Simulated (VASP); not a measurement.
# A VASP study of GdPtN (r2SCAN + U): structure first, properties next, part 4 of 6

Aim: relax GdPtN, then compute properties on the relaxed cell. The cell is invented: it takes the structure of a Materials Project entry for GdPPt (space group 187 there), with some of its atoms replaced by other elements, volume scaled by an estimate. It may not be a known or stable phase.

VASP 6.6.1, plane waves and PAW; the level of theory is named at each step.

Still holding for the runs below: The cell holds one magnetic atom, so no antiferromagnetic order fits into it. The k-mesh is coarse for a metal.

So far. Step 2 (Full relaxation (r2SCAN + U)): It ends with forces that vanish by symmetry and a pressure of -0.09 GPa. Step 3 (Single point with fields (r2SCAN + U)): In this run the pressure is 0.20 GPa, small enough to go on. The relaxed cell has a = 3.876, c = 3.540 Å (conventional setting).

**4. Band structure (r2SCAN + U) (continued)**

Level of this step: r2SCAN, DFT+U (Gd f 4 eV, Pt d 5.3 eV), spin-polarised from a ferromagnetic start; plane waves and PAW (Pt, Gd, N); invented cell (VASP).

From OUTCAR (step 4):

```text
The static configuration has the point symmetry D_3h.

 Found     32 irreducible k-points:

   k-points           NKPTS =     32   k-points in BZ     NKDIM =     32   number of bands    NBANDS=     31

   NELECT =      33.0000    total number of electrons

atom =   1  type =  1  l = 2

 onsite density matrix

spin component  1

  0.8726  0.0000 -0.0000 -0.0000  0.0000
  0.0000  0.9148  0.0000  0.0000 -0.0000
 -0.0000  0.0000  0.8197  0.0000 -0.0000
 -0.0000  0.0000  0.0000  0.9148 -0.0000
  0.0000 -0.0000 -0.0000 -0.0000  0.8726

spin component  2

  0.8903  0.0000 -0.0000 -0.0000  0.0000
  0.0000  0.9260 -0.0000  0.0000 -0.0000
 -0.0000 -0.0000  0.8389 -0.0000 -0.0000
 -0.0000  0.0000 -0.0000  0.9260  0.0000
  0.0000 -0.0000 -0.0000  0.0000  0.8903

 occupancies and eigenvectors

  o =  0.8197  v = -0.0000  0.0000 -1.0000  0.0000 -0.0000  0.0000  0.0000  0.0000  0.0000  0.0000      0.0000  0.0000  0.0000  0.0000  0.0000  0.0000  0.0000  0.0000  0.0000  0.0000
  o =  0.8389  v =  0.0000  0.0000  0.0000  0.0000  0.0000 -0.0000  0.0000 -1.0000 -0.0000 -0.0000      0.0000  0.0000  0.0000  0.0000  0.0000  0.0000  0.0000  0.0000  0.0000  0.0000
  o =  0.8726  v = -0.5693 -0.0000 -0.0000 -0.0000  0.8221  0.0000  0.0000  0.0000  0.0000  0.0000      0.0000  0.0000  0.0000  0.0000  0.0000  0.0000  0.0000  0.0000  0.0000  0.0000
  o =  0.8726  v = -0.8221  0.0000  0.0000 -0.0000 -0.5693  0.0000  0.0000  0.0000  0.0000  0.0000      0.0000  0.0000  0.0000  0.0000  0.0000  0.0000  0.0000  0.0000  0.0000  0.0000
  o =  0.8903  v =  0.0000  0.0000  0.0000  0.0000  0.0000 -0.5681  0.0000 -0.0000 -0.0000  0.8230      0.0000  0.0000  0.0000  0.0000  0.0000  0.0000  0.0000  0.0000  0.0000  0.0000
  o =  0.8903  v =  0.0000  0.0000  0.0000  0.0000  0.0000 -0.8230 -0.0000  0.0000 -0.0000 -0.5681      0.0000  0.0000  0.0000  0.0000  0.0000  0.0000  0.0000  0.0000  0.0000  0.0000
  o =  0.9148  v =  0.0000  0.8859  0.0000 -0.4638  0.0000  0.0000  0.0000  0.0000  0.0000  0.0000      0.0000  0.0000  0.0000  0.0000  0.0000  0.0000  0.0000  0.0000  0.0000  0.0000
  o =  0.9148  v = -0.0000  0.4638  0.0000  0.8859  0.0000  0.0000  0.0000  0.0000  0.0000  0.0000      0.0000  0.0000  0.0000  0.0000  0.0000  0.0000  0.0000  0.0000  0.0000  0.0000
  o =  0.9260  v =  0.0000  0.0000  0.0000  0.0000  0.0000  0.0000  0.8859  0.0000 -0.4638 -0.0000      0.0000  0.0000  0.0000  0.0000  0.0000  0.0000  0.0000  0.0000  0.0000  0.0000
  o =  0.9260  v =  0.0000  0.0000  0.0000  0.0000  0.0000 -0.0000  0.4638  0.0000  0.8859 -0.0000      0.0000  0.0000  0.0000  0.0000  0.0000  0.0000  0.0000  0.0000  0.0000  0.0000

atom =   2  type =  2  l = 3

 onsite density matrix

spin component  1

  0.9917  0.0000 -0.0000  0.0000 -0.0000 -0.0000  0.0000
  0.0000  0.9932  0.0000 -0.0000  0.0000  0.0000  0.0000
 -0.0000  0.0000  0.9924  0.0000  0.0000  0.0000  0.0000
  0.0000 -0.0000  0.0000  0.9915  0.0000 -0.0000 -0.0000
 -0.0000  0.0000  0.0000  0.0000  0.9924  0.0000 -0.0000
 -0.0000  0.0000  0.0000 -0.0000  0.0000  0.9932 -0.0000
  0.0000  0.0000  0.0000 -0.0000 -0.0000 -0.0000  0.9914

spin component  2

  0.0051 -0.0000 -0.0000  0.0000 -0.0000 -0.0000  0.0000
 -0.0000  0.0102  0.0000 -0.0000 -0.0000  0.0000 -0.0000
 -0.0000  0.0000  0.0066  0.0000  0.0000  0.0000  0.0000
  0.0000 -0.0000  0.0000  0.0046  0.0000 -0.0000  0.0000
 -0.0000 -0.0000  0.0000  0.0000  0.0066  0.0000 -0.0000
 -0.0000  0.0000  0.0000 -0.0000  0.0000  0.0102  0.0000
  0.0000 -0.0000  0.0000  0.0000 -0.0000  0.0000  0.0025

 occupancies and eigenvectors

  o =  0.0025  v =  0.0000  0.0000  0.0000  0.0000  0.0000  0.0000  0.0000 -0.0000  0.0000 -0.0000  0.0000  0.0000 -0.0000  1.0000      0.0000  0.0000  0.0000  0.0000  0.0000  0.0000  0.0000  0.0000  0.0000  0.0000  0.0000  0.0000  0.0000  0.0000
  o =  0.0046  v =  0.0000  0.0000  0.0000  0.0000  0.0000  0.0000  0.0000  0.0000  0.0000  0.0000  1.0000 -0.0000  0.0000 -0.0000      0.0000  0.0000  0.0000  0.0000  0.0000  0.0000  0.0000  0.0000  0.0000  0.0000  0.0000  0.0000  0.0000  0.0000
  o =  0.0051  v =  0.0000  0.0000  0.0000  0.0000  0.0000  0.0000  0.0000  1.0000  0.0000  0.0000 -0.0000  0.0000  0.0000  0.0000      0.0000  0.0000  0.0000  0.0000  0.0000  0.0000  0.0000  0.0000  0.0000  0.0000  0.0000  0.0000  0.0000  0.0000
  o =  0.0066  v =  0.0000  0.0000  0.0000  0.0000  0.0000  0.0000  0.0000  0.0000 -0.0000 -0.8859  0.0000  0.4638  0.0000 -0.0000      0.0000  0.0000  0.0000  0.0000  0.0000  0.0000  0.0000  0.0000  0.0000  0.0000  0.0000  0.0000  0.0000  0.0000
  o =  0.0066  v =  0.0000  0.0000  0.0000  0.0000  0.0000  0.0000  0.0000  0.0000 -0.0000 -0.4638 -0.0000 -0.8859  0.0000  0.0000      0.0000  0.0000  0.0000  0.0000  0.0000  0.0000  0.0000  0.0000  0.0000  0.0000  0.0000  0.0000  0.0000  0.0000
  o =  0.0102  v =  0.0000  0.0000  0.0000  0.0000  0.0000  0.0000  0.0000 -0.0000  0.9935 -0.0000 -0.0000 -0.0000 -0.1141 -0.0000      0.0000  0.0000  0.0000  0.0000  0.0000  0.0000  0.0000  0.0000  0.0000  0.0000  0.0000  0.0000  0.0000  0.0000
  o =  0.0102  v =  0.0000  0.0000  0.0000  0.0000  0.0000  0.0000  0.0000 -0.0000  0.1141 -0.0000 -0.0000 -0.0000  0.9935  0.0000      0.0000  0.0000  0.0000  0.0000  0.0000  0.0000  0.0000  0.0000  0.0000  0.0000  0.0000  0.0000  0.0000  0.0000
  o =  0.9914  v =  0.0000  0.0000  0.0001 -0.0000 -0.0001 -0.0000 -1.0000  0.0000  0.0000  0.0000  0.0000  0.0000  0.0000  0.0000      0.0000  0.0000  0.0000  0.0000  0.0000  0.0000  0.0000  0.0000  0.0000  0.0000  0.0000  0.0000  0.0000  0.0000
  o =  0.9915  v =  0.0000  0.0001  0.0000  1.0000 -0.0000  0.0001 -0.0000  0.0000  0.0000  0.0000  0.0000  0.0000  0.0000  0.0000      0.0000  0.0000  0.0000  0.0000  0.0000  0.0000  0.0000  0.0000  0.0000  0.0000  0.0000  0.0000  0.0000  0.0000
  o =  0.9917  v =  1.0000 -0.0000  0.0001 -0.0000  0.0002  0.0000  0.0000  0.0000  0.0000  0.0000  0.0000  0.0000  0.0000  0.0000      0.0000  0.0000  0.0000  0.0000  0.0000  0.0000  0.0000  0.0000  0.0000  0.0000  0.0000  0.0000  0.0000  0.0000
  o =  0.9924  v =  0.0000 -0.0000 -0.8859  0.0000  0.4638  0.0000 -0.0002  0.0000  0.0000  0.0000  0.0000  0.0000  0.0000  0.0000      0.0000  0.0000  0.0000  0.0000  0.0000  0.0000  0.0000  0.0000  0.0000  0.0000  0.0000  0.0000  0.0000  0.0000
  o =  0.9924  v = -0.0002  0.0000  0.4638  0.0000  0.8859 -0.0000 -0.0000  0.0000  0.0000  0.0000  0.0000  0.0000  0.0000  0.0000      0.0000  0.0000  0.0000  0.0000  0.0000  0.0000  0.0000  0.0000  0.0000  0.0000  0.0000  0.0000  0.0000  0.0000
  o =  0.9932  v = -0.0000 -0.5697  0.0000 -0.0000  0.0000  0.8219 -0.0000  0.0000  0.0000  0.0000  0.0000  0.0000  0.0000  0.0000      0.0000  0.0000  0.0000  0.0000  0.0000  0.0000  0.0000  0.0000  0.0000  0.0000  0.0000  0.0000  0.0000  0.0000
  o =  0.9932  v = -0.0000  0.8219 -0.0000 -0.0002 -0.0000  0.5697  0.0000  0.0000  0.0000  0.0000  0.0000  0.0000  0.0000  0.0000      0.0000  0.0000  0.0000  0.0000  0.0000  0.0000  0.0000  0.0000  0.0000  0.0000  0.0000  0.0000  0.0000  0.0000

 E-fermi :   6.9233

 spin component 1
 k-point     1 :       0.0000    0.0000    0.0000
  band No.  band energies     occupation
    ...
     17       2.3280      1.00000
     18       5.0325      1.00000
     19       5.1071      1.00000
     20       6.7527      1.00000
     21       6.7528      1.00000
     22       9.1064      0.00000
     23      10.6556      0.00000
     24      10.6557      0.00000
     25      11.4545      0.00000
     26      11.4545      0.00000
    ...

 k-point     2 :       0.1429    0.0000    0.0000
  band No.  band energies     occupation
    ...
     17       2.2491      1.00000
     18       5.0794      1.00000
     19       5.3330      1.00000
     20       6.6613      1.00000
     21       6.7725      0.99999
     22       8.8564      0.00000
     23      10.5488      0.00000
     24      10.5809      0.00000
     25      11.6042      0.00000
     26      11.6902      0.00000
    ...

 k-point     3 :       0.2857    0.0000    0.0000
  band No.  band energies     occupation
    ...
     16       1.9320      1.00000
     17       2.0753      1.00000
     18       4.4343      1.00000
     19       5.3526      1.00000
     20       6.2211      1.00000
     21       7.6811      0.00000
     22       9.0853      0.00000
     23      10.3616      0.00000
     24      10.7343      0.00000
     25      11.5692      0.00000
    ...

 k-point     4 :       0.4286    0.0000    0.0000
  band No.  band energies     occupation
    ...
     16       1.6177      1.00000
     17       1.9383      1.00000
     18       3.0065      1.00000
     19       5.6136      1.00000
     20       5.8743      1.00000
     21       8.3802      0.00000
     22       9.8891      0.00000
     23      10.6457      0.00000
     24      10.8909      0.00000
     25      11.1997      0.00000
    ...

  Total        0.0641599      0.0641599      0.0021569      0.0000000      0.0000000      0.0000000
  in kB        2.2322109      2.2322104      0.0750416      0.0000003      0.0000000      0.0000000
  external PRESSURE =       1.5131543 kB  Pullay stress =       0.0000000 kB

 POSITION                                       TOTAL-FORCE (eV/Angst)
 -----------------------------------------------------------------------------------
      0.00000      2.23773      1.76988        -0.000000      0.000000      0.000000
      0.00000      0.00000      0.00000         0.000000      0.000000      0.000000
      1.93793      1.11886      1.76988         0.000000     -0.000000      0.000000
 -----------------------------------------------------------------------------------
    total drift:                               -0.000007      0.000004      0.000000

  FREE ENERGIE OF THE ION-ELECTRON SYSTEM (eV)
  ---------------------------------------------------
  free  energy   TOTEN  =       -99.7417048739 eV

  energy  without entropy=      -99.7402178483  energy(sigma->0) =      -99.74096136

 total charge
# of ion       s       p       d       f       tot
--------------------------------------------------
    1        0.711   0.513   8.794   0.000  10.018
    2        2.038   5.655   0.531   6.984  15.208
    3        1.268   2.258   0.000   0.000   3.526
--------------------------------------------------
tot          4.017   8.426   9.325   6.984  28.752

 magnetization (x)
# of ion       s       p       d       f       tot
--------------------------------------------------
    1        0.003   0.034  -0.077   0.000  -0.040
    2       -0.007  -0.128   0.098   6.895   6.858
    3       -0.004  -0.073   0.000   0.000  -0.078
--------------------------------------------------
tot         -0.008  -0.168   0.021   6.895   6.740

[... 7 parts as in an earlier step ...]

[... 9 further parts left out ...]
```

Spin-orbit coupling is off here; with elements this heavy it splits and shifts levels by tenths of an eV or more.

This step gave:

```
SCF cycles : 19
bands      : 31
pressure   : 0.1513 GPa
```

Spin up. Electronic bands along the path, in eV, zero at the Fermi level; # counts the bands kept:

| point | #12 | #13 | #14 | #15 | #16 | #17 | #18 | #19 |
| --- | --- | --- | --- | --- | --- | --- | --- | --- |
| Γ | -4.60 | -1.89 | -1.82 | -0.17 | -0.17 | 2.18 | 3.73 | 3.73 |
| 0.47 of the way | -4.78 | -1.99 | -1.73 | -0.49 | 0.38 | 1.91 | 3.51 | 3.70 |
| M | -5.00 | -4.20 | -1.42 | -0.95 | 1.59 | 2.94 | 3.83 | 4.01 |
| 0.53 of the way | -4.50 | -4.49 | -2.40 | -0.74 | 2.04 | 2.74 | 2.92 | 3.50 |
| K | -4.43 | -4.31 | -3.23 | -0.46 | 2.30 | 2.32 | 2.71 | 3.33 |
| 0.53 of the way | -4.60 | -2.11 | -1.63 | -1.20 | 1.01 | 2.08 | 3.09 | 4.14 |
| Γ | -4.60 | -1.89 | -1.82 | -0.17 | -0.17 | 2.18 | 3.73 | 3.73 |
| 0.53 of the way | -4.94 | -2.88 | -0.25 | 0.34 | 0.34 | 2.55 | 3.27 | 3.27 |
| A | -5.08 | -2.97 | 1.00 | 1.00 | 1.74 | 1.77 | 3.73 | 3.73 |
| 0.47 of the way | -3.15 | -3.00 | -1.86 | -0.79 | 0.48 | 2.20 | 4.17 | 4.39 |
| L | -3.72 | -3.09 | -2.72 | -1.88 | -0.19 | 2.09 | 4.80 | 5.52 |
| 0.47 of the way | -3.71 | -3.05 | -2.63 | -2.00 | -0.08 | 2.33 | 4.90 | 5.00 |
| H | -3.50 | -2.94 | -2.87 | -2.15 | 0.11 | 2.89 | 3.96 | 5.19 |
| 0.47 of the way | -3.25 | -2.56 | -2.50 | -1.31 | 0.01 | 2.17 | 4.38 | 4.83 |
| A | -5.08 | -2.97 | 1.00 | 1.00 | 1.74 | 1.77 | 3.73 | 3.73 |
| jump to L | -3.72 | -3.09 | -2.72 | -1.88 | -0.19 | 2.09 | 4.80 | 5.52 |
| 0.47 of the way | -4.27 | -4.01 | -2.31 | -1.46 | 1.19 | 2.34 | 3.78 | 4.44 |
| M | -5.00 | -4.20 | -1.42 | -0.95 | 1.59 | 2.94 | 3.83 | 4.01 |
| jump to K | -4.43 | -4.31 | -3.23 | -0.46 | 2.30 | 2.32 | 2.71 | 3.33 |
| 0.53 of the way | -4.31 | -3.60 | -3.33 | -1.53 | 1.34 | 3.35 | 3.64 | 3.79 |
| H | -3.50 | -2.94 | -2.87 | -2.15 | 0.11 | 2.89 | 3.96 | 5.19 |

Of the projections kept (Pt, Gd, N), the largest for each band there; the rest of the weight can lie on other orbitals:

| point | #12 | #13 | #14 | #15 | #16 | #17 | #18 | #19 |
| --- | --- | --- | --- | --- | --- | --- | --- | --- |
| Γ | Pt 0.91 | Pt 0.46 | N 0.89 | Pt 0.54 | Pt 0.54 | Pt 0.48 | N 0.43 | N 0.43 |
| M | Pt 0.92 | Pt 0.88 | Pt 0.54 | N 0.52 | Gd 0.50 | Gd 0.57 | Gd 0.62 | Pt 0.45 |
| K | Pt 0.47 | Pt 0.96 | Pt 0.92 | N 0.63 | Gd 0.77 | Pt 0.38 | Gd 0.75 | Gd 0.86 |
| Γ | Pt 0.91 | Pt 0.46 | N 0.89 | Pt 0.54 | Pt 0.54 | Pt 0.48 | N 0.43 | N 0.43 |
| A | N 0.55 | Pt 0.96 | N 0.49 | N 0.49 | Pt 0.67 | N 0.52 | Gd 0.55 | Gd 0.55 |
| L | Pt 0.94 | Pt 0.52 | Pt 0.92 | Pt 0.48 | Gd 0.47 | N 0.38 | Gd 0.97 | Gd 0.98 |

Spin down. The electronic bands at the labelled points (eV, zero at the Fermi level; # counts the bands kept):

| point | #5 | #6 | #7 | #8 | #9 | #10 | #11 | #12 |
| --- | --- | --- | --- | --- | --- | --- | --- | --- |
| Γ | -4.84 | -2.00 | -1.50 | 0.05 | 0.05 | 2.71 | 3.67 | 3.67 |
| 0.47 of the way | -4.95 | -1.98 | -1.82 | -0.49 | 0.79 | 2.64 | 3.50 | 3.53 |
| M | -5.07 | -4.25 | -1.58 | -1.06 | 2.03 | 3.37 | 3.41 | 3.58 |
| 0.53 of the way | -4.59 | -4.43 | -2.49 | -0.93 | 2.41 | 3.24 | 3.31 | 3.58 |
| K | -4.47 | -4.40 | -3.38 | -0.77 | 2.68 | 3.04 | 3.33 | 3.38 |
| 0.53 of the way | -4.77 | -2.15 | -1.72 | -1.10 | 1.34 | 2.76 | 3.38 | 3.60 |
| Γ | -4.84 | -2.00 | -1.50 | 0.05 | 0.05 | 2.71 | 3.67 | 3.67 |
| 0.53 of the way | -5.04 | -3.08 | 0.05 | 0.36 | 0.36 | 3.10 | 3.59 | 3.72 |
| A | -4.81 | -3.23 | 0.70 | 0.70 | 1.78 | 2.18 | 3.57 | 3.76 |
| 0.47 of the way | -3.19 | -2.96 | -1.87 | -0.84 | 0.89 | 2.49 | 3.55 | 3.68 |
| L | -3.77 | -2.95 | -2.82 | -1.94 | 0.64 | 2.39 | 3.52 | 3.61 |
| 0.47 of the way | -3.75 | -3.02 | -2.64 | -2.03 | 0.78 | 2.60 | 3.52 | 3.61 |
| H | -3.65 | -2.97 | -2.76 | -2.14 | 0.99 | 3.08 | 3.53 | 3.61 |
| 0.47 of the way | -3.34 | -2.63 | -2.39 | -1.35 | 0.61 | 2.44 | 3.54 | 3.64 |
| A | -4.81 | -3.23 | 0.70 | 0.70 | 1.78 | 2.18 | 3.57 | 3.76 |
| jump to L | -3.77 | -2.95 | -2.82 | -1.94 | 0.64 | 2.39 | 3.52 | 3.61 |
| 0.47 of the way | -4.12 | -4.04 | -2.29 | -1.56 | 1.87 | 2.54 | 3.48 | 3.57 |
| M | -5.07 | -4.25 | -1.58 | -1.06 | 2.03 | 3.37 | 3.41 | 3.58 |
| jump to K | -4.47 | -4.40 | -3.38 | -0.77 | 2.68 | 3.04 | 3.33 | 3.38 |
| 0.53 of the way | -4.13 | -3.47 | -3.44 | -1.62 | 2.03 | 3.11 | 3.44 | 3.59 |
| H | -3.65 | -2.97 | -2.76 | -2.14 | 0.99 | 3.08 | 3.53 | 3.61 |

Of the projections kept (Pt, Gd, N), the largest for each band there; the rest of the weight can lie on other orbitals:

| point | #5 | #6 | #7 | #8 | #9 | #10 | #11 | #12 |
| --- | --- | --- | --- | --- | --- | --- | --- | --- |
| Γ | Pt 0.96 | N 0.90 | Pt 0.54 | Pt 0.56 | Pt 0.56 | Gd 0.53 | Gd 0.94 | Gd 0.94 |
| M | Pt 0.95 | Pt 0.89 | Pt 0.52 | N 0.56 | Pt 0.46 | Gd 0.92 | Gd 0.74 | Gd 0.99 |
| K | N 0.62 | Pt 0.97 | Pt 0.93 | N 0.63 | Pt 0.41 | Gd 0.78 | Gd 0.90 | Gd 0.96 |
| Γ | Pt 0.96 | N 0.90 | Pt 0.54 | Pt 0.56 | Pt 0.56 | Gd 0.53 | Gd 0.94 | Gd 0.94 |
| A | N 0.66 | Pt 0.97 | Pt 0.45 | Pt 0.45 | Gd 0.46 | Pt 0.70 | Gd 0.98 | Gd 1.00 |
| L | Pt 0.94 | Pt 0.53 | Pt 0.92 | N 0.47 | Pt 0.49 | N 0.38 | Gd 1.00 | Gd 1.00 |

There is no gap at this level.

Wall times in the study that this comes from, which may hold more runs than are used here (VASP, r2SCAN+U, spin-polarised, GdPtN, 3 atoms, cutoff 520 eV), all on 1 MPI rank of Intel Xeon 6975P-C (Granite Rapids), shared host:

| run | k-mesh | wall time |
| --- | --- | --- |
| cell relaxation | 7×7×6 | 16 min |
| SCF | 7×7×6 | 3 min |
| SCF and bands | 7×7×6 | 11 min |
| SCF and DOS | 10×10×9 | 8.7 min |

(Continued in part 5 of 6.)

[Lines on the potential files, build, host, timing and source positions are cut from VASP's logs without a mark.]

[Logs are printed without paths, hosts, clocks, repeated set-up lines and the standing remarks that a program may print on its own settings, such as how far it seeks lower states.]

[Hosts, paths, dates, database ids (printed as entryN), source tags and the programs' standing remarks are cut or masked in the printed files.]

[A measured line is paired with the nearest computed mode of its activity, which favours agreement.]

[In band tables of VASP the shares of atoms and orbitals are scaled to a sum of 1 inside the atoms' spheres.]
